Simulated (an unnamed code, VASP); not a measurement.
**Cu3N in two plane-wave programs**

Wanted: the spread between two codes on one cell, functional and k mesh. The cell is taken from a series of runs on this material, whose earlier steps may have relaxed, scaled, displaced or heated it; both programs get it as it stands.

Method: plane waves, with VASP 6.6.1 beside it; PBEsol, in the unnamed code.

## (1) Starting point

Symmetry: Pm-3m, No. 221, cubic system. The conventional cell has a = 3.765 Å, b = 3.765 Å, c = 3.765 Å, α = 90.00°, β = 90.00°, γ = 90.00°. Nearest to Cu lie 2 N at 1.88 Å. Nearest to N lie 6 Cu at 1.88 Å. Farther neighbours and most contacts between anions are not listed.

As a file:

```
Cu N
1.0
     3.76487    0.00000    0.00000
     0.00000    3.76487    0.00000
     0.00000    0.00000    3.76487
Cu N
3 1
Direct
  0.50000 0.00000 0.00000
  0.00000 0.50000 0.00000
  0.00000 0.00000 0.50000
  0.00000 0.00000 0.00000
```

## (2) the unnamed code: zone-centre phonons, PBEsol

The unnamed code runs on its PAW soft_1 files.

Second derivatives magnify differences that forces hide, and they need a tight electronic threshold.

input.yaml reads:

```yaml
crystal:
  lattice:
    - [3.7648709667, 0.0, 0.0]
    - [0.0, 3.7648709667, 0.0]
    - [0.0, 0.0, 3.7648709667]
  atoms:
    - { symbol: Cu, position: [0.5, 0.0, 0.0] }
    - { symbol: Cu, position: [0.0, 0.5, 0.0] }
    - { symbol: Cu, position: [0.0, 0.0, 0.5] }
    - { symbol: "N", position: [0.0, 0.0, 0.0] }
kpoints:
  mp_grid: { grid: [12, 12, 12] }
hamiltonian:
  xc: pbesol
  pseudopotentials: { kind: paw, paw: { folder: soft_1 }, xc_functional: pbe }
scf:
  occupations: { method: methfessel_paxton, width: 0.2 }
output:
  eigenvalues: true
phonons:
  method: dfpt
```

Run with:

```sh
$ dft run input.yaml --threads 4 --pin off --max-ram 16384MiB --backend cpu --events-out ev --progress --plain --runs-dir out
```

Numbers of over 12 decimals in the logs are rounded to 6 here.

The program printed:

```text
zone centre: on kpoints.mp_grid the ground state, and the responses unless they are solved on pairs of k-points, stand on 343 of the mesh's 1728 k-points, reduced under 8 symmetry operations, with k and −k counted as one. Each operation leaves every solved displacement unchanged or reverses it
Engine: dft, aarch64-unknown-linux-gnu
Pseudopotentials: kind: paw
Pseudopotential: Cu, paw, valence charge 19, recommended cutoff 420 eV (normal), soft_1/Cu.paw
Pseudopotential: N, paw, valence charge 5, recommended cutoff 420 eV (normal), soft_1/N.paw
Functional definition: PBEsol
  exchange = pbesol_x
  correlation = pbesol_c
Crystal: 4 atoms, lattice volume = 53.364 Å³
Basis set: ecut = 420 eV, 1021 PW (Γ), exchange–correlation on 54×54×54 points (8 copies of the dense FFT grid, shifted against one another)
Bands: 38, of which v1, the nominal top of the filled ones, is band 31 counted from 1 (30 counted from 0)
Symmetry: 48 space group operations
k-points: 343 of 1728 (irreducible under 8 space group operations)
Non-local potential: Cu, projectors of the file, l = 0: 3, l = 1: 2, l = 2: 3, l = 3: 1
Non-local potential: N, projectors of the file, l = 0: 2, l = 1: 2, l = 2: 1
PAW form: soft (Blöchl's): semilocal exchange-correlation on the pseudo side does not see the compensation charge
PAW frozen core: Cu, regenerated for the run's functional, and the local potential with it (the file was generated under x = pbe(κ = 0.804, μ = 0.219515), c = pbe(β = 0.066725))
PAW frozen core: N, regenerated for the run's functional, and the local potential with it (the file was generated under x = pbe(κ = 0.804, μ = 0.219515), c = pbe(β = 0.066725))
PAW one-centre angular grid: Cu, 590 points (default); XC on 64 Gauss nodes
PAW one-centre angular grid: N, 110 points (default); XC on 64 Gauss nodes
Initial density: superposition of atomic densities (chi_scale 0.1, normalization cell, long waves kept (reshape's long-wave potential 0.01 eV rms))
Initial wavefunctions: pseudopotential atomic-orbital guess
Functional: x = pbesol(κ = 0.804, μ = 0.123457), c = pbesol(β = 0.046)
SCF iter   1: F=—  HF=-20145.506505 eV  |F-HF|=—  |Δ(HF+E_count)|=         —  Δρ=1.90e-1  dr2=1.16e1  ethr=3.10e-3  ⟨swp⟩=4.5  Hψ=41341  notcnv=0
preconditioner: auto → Resta (q_TF=auto, 2.797 Å⁻¹)  ε∞=12.6  [insulator: Δε(μ)=0.151 eV  Ē_g=9.207 eV  σ=0.200 eV  W_gap=0.51  n_scr=18 (ndim 8)  ℏωp=31.3 eV  f_vac=0.125  D(μ)=0.57/eV (n_scr^D=0)  ε∞_Penn≈12.6]
SCF iter   2: F=—  HF=-20144.979565 eV  |F-HF|=—  |Δ(HF+E_count)|=   5.27e-1  S|Δr|=    0.00e0  Δρ=9.77e-2  dr2=2.24e0  ethr=3.10e-3  ⟨swp⟩=2.5  Hψ=28460  notcnv=0  defer=544
SCF iter   3: F=—  HF=-20143.804451 eV  |F-HF|=—  |Δ(HF+E_count)|=    1.18e0  S|Δr|=    0.00e0  Δρ=3.94e-2  dr2=5.41e-1  ethr=3.10e-3  ⟨swp⟩=2.0  Hψ=26778  notcnv=0  defer=645
SCF iter   4: F=—  HF=-20143.685214 eV  |F-HF|=—  |Δ(HF+E_count)|=   1.19e-1  S|Δr|=    0.00e0  Δρ=9.49e-3  dr2=3.29e-2  ethr=8.73e-4  ⟨swp⟩=1.0  Hψ=15811  notcnv=0  defer=612
SCF iter   5: F=—  HF=-20143.686953 eV  |F-HF|=—  |Δ(HF+E_count)|=   1.74e-3  S|Δr|=    0.00e0  Δρ=4.47e-3  dr2=3.46e-3  ethr=5.31e-5  ⟨swp⟩=2.0  Hψ=18566  notcnv=0  defer=612
SCF iter   6: F=—  HF=-20143.689173 eV  |F-HF|=—  |Δ(HF+E_count)|=   2.22e-3  S|Δr|=    0.00e0  Δρ=7.76e-4  dr2=2.18e-4  ethr=5.58e-6  ⟨swp⟩=2.0  Hψ=18947  notcnv=0  defer=612
SCF iter   7: F=—  HF=-20143.689097 eV  |F-HF|=—  |Δ(HF+E_count)|=   7.63e-5  S|Δr|=    0.00e0  Δρ=1.62e-4  dr2=1.92e-5  ethr=3.52e-7  ⟨swp⟩=2.1  Hψ=17709  notcnv=0  defer=612
SCF iter   8: F=—  HF=-20143.689090 eV  |F-HF|=—  |Δ(HF+E_count)|=   7.16e-6  S|Δr|=    0.00e0  Δρ=4.15e-5  dr2=1.85e-6  ethr=3.09e-8  ⟨swp⟩=2.4  Hψ=19623  notcnv=0  defer=612
SCF iter   9: F=—  HF=-20143.689089 eV  |F-HF|=—  |Δ(HF+E_count)|=   1.33e-6  S|Δr|=    0.00e0  Δρ=1.86e-5  dr2=2.87e-7  ethr=2.98e-9  ⟨swp⟩=1.1  Hψ=12598  notcnv=0  defer=612
SCF iter  10: F=—  HF=-20143.689089 eV  |F-HF|=—  |Δ(HF+E_count)|=   4.65e-8  S|Δr|=    0.00e0  Δρ=3.77e-6  dr2=8.10e-9  ethr=4.62e-10  ⟨swp⟩=2.0  Hψ=14264  notcnv=0  defer=612
SCF iter  11: F=—  HF=-20143.689089 eV  |F-HF|=—  |Δ(HF+E_count)|=   8.43e-9  S|Δr|=    0.00e0  Δρ=1.01e-6  dr2=3.72e-10  ethr=1.31e-11  ⟨swp⟩=2.0  Hψ=17918  notcnv=0  defer=612
SCF iter  12: F=—  HF=-20143.689089 eV  |F-HF|=—  |Δ(HF+E_count)|=  3.89e-10  S|Δr|=    0.00e0  Δρ=3.35e-7  dr2=5.53e-11  ethr=1.00e-12  ⟨swp⟩=2.0  Hψ=18047  notcnv=0  defer=612
SCF iter  13: F=—  HF=-20143.689089 eV  |F-HF|=—  |Δ(HF+E_count)|=  5.09e-11  S|Δr|=    0.00e0  Δρ=1.97e-7  dr2=1.49e-11  ethr=1.00e-12  ⟨swp⟩=10.0  Hψ=60098  notcnv=0
SCF iter  14: F=-20143.689089 eV  HF=-20143.689089 eV  |F-HF|=1.09e-11  |Δ(HF+E_count)|=  7.28e-12  S|Δr|=    0.00e0  Δρ=6.74e-8  dr2=1.35e-12  ethr=1.00e-12  ⟨swp⟩=5.0  Hψ=48065  notcnv=0
SCF 1 converged in 14 iterations: F = -20143.689089 eV  dr2 = 1.35e-12
  greatest PAW one-centre occupation: 1.000 electrons in one spin orbital (limit 2), on the Cu atom at site 0 (counted from 0), in its partial waves of l = 0
DFPT response loops at Γ: preconditioner auto → Kerker (q_TF=auto, 2.797 Å⁻¹) (partly filled bands, converged f_vac=0.114); β = 1.00, the filter's whole step (`scf.mixing.beta` (0.50) is not read by the response loops under this deck's `scf.mixing.preconditioner`; to damp them name `kerker` or `kerker_dos`, under which they read `scf.mixing.beta`, and type it under 1.00, their step now; both keys bind the ground state too); Broyden in place of MSR1
SCF converged after 14 iterations
Stability not checked: this state was not tested for a lower state beside it, because cold or Methfessel-Paxton smearing, or corrected tetrahedra, fill the levels in a way that the test cannot read (fill_not_monotonic; see scf.lower_state_search)
Free energy (F): -20143.689089 eV
Harris-Foulkes:  -20143.689089 eV  (|F-HF|=1.09e-11)
Internal energy: -20143.690067 eV  (E = F + TS)
E sigma→0 (E₀):  -20143.689333 eV
Entropy (-TS):   0.000979 eV (0.245 meV/atom)
Fermi energy:    11.427208 eV
Step filling:    the computed levels leave a gap of 0.0184 eV = 0.1 smearing widths at the electron count; against every level under it full and every level over it empty, smearing changes F+E_penalty+E_count by +0.164 meV and its σ→0 estimate by -0.081 meV
--- Per-component energies (eV) ---
  E_band       = -1381.553602
  E_kinetic    = 911.954370
  E_local      = -16612.395250  (includes V_loc(G=0)·N_el)
  E_nonlocal   = 2718.342238
  E_hartree    = 7092.209689
  E_xc         = -261.958389
  E_vxc        = -338.129649  (∫ρ·V_xc dr)
  E_paw        = -5463.041988  (= ΣΔE_a)
  E_vpaw       = -2245.747375  (= ΣTr[D̂ρ^β])
  E_aug_tail   = 0.002838  (compensation charges beyond the density's cutoff)
  E_ewald      = -8529.450283
  E_core_change = 0.646707  (= ΣΔE_core)
  E_smearing   = 0.000979  (= −TS)
  E_closure    = -0.000000  (closes the sum)
  Σ components = -20143.689089   (vs F -20143.689089, Δ=0.00e0)
--- Band table (eV; the first three rows and the last of 343) ---
  k-point 0: bands = [... 27 lower, 9.5036, 9.5036, 9.5036, 9.5631, 12.5055, 16.7843, 16.7843, 18.0039, ... 3 higher]
  k-point 1: bands = [... 27 lower, 9.5036, 9.5233, 9.5233, 9.5445, 12.5872, 16.3468, 16.8264, 18.0392, ... 3 higher]
  k-point 2: bands = [... 27 lower, 9.4897, 9.5037, 9.5829, 9.5829, 12.7913, 15.6782, 16.9555, 18.1387, ... 3 higher]
  k-point 342: bands = [... 27 lower, 9.4668, 11.4131, 11.4131, 11.4131, 12.0154, 12.0154, 12.0154, 17.4740, ... 3 higher]
--- Phonons (Γ-DFPT): 3 representative perturbations + reference, on 343 of 1728 k-points (Σ response iterations 11) ---
  k mesh reduced under 8 symmetry operations, with k and −k counted as one. Each operation leaves every solved displacement unchanged or reverses it
  ASR residual: 4.412e-5 → 0.000e0 eV/Å²; symmetrization residual: 1.918e-6 eV/Å²
  ASR residual per site (eV/Å²): 4.41e-5 4.41e-5 4.41e-5 1.34e-6
  Γ frequencies (cm⁻¹): 0.00 0.00 0.00 91.87 91.87 91.87 151.57 151.57 151.57 670.23 670.23 670.23
  non-analytic LO–TO correction: not included (Born effective charges unavailable; polar crystals: no LO–TO splitting at Γ)
```

Run time: 96 s. Hardware: 4 threads of Arm Neoverse V1, shared host; peak memory 2.1 GiB.

(Continued in part 2 of 2.)

[Lines on the potential files, build, host, timing and source positions are cut from VASP's logs without a mark.]

[Logs are printed without paths, hosts, clocks, repeated set-up lines and the standing remarks that a program may print on its own settings, such as how far it seeks lower states.]

[Hosts, paths, dates, database ids (printed as entryN), source tags and the programs' standing remarks are cut or masked in the printed files.]

[VASP runs that did not converge can be left out without a line of their own.]
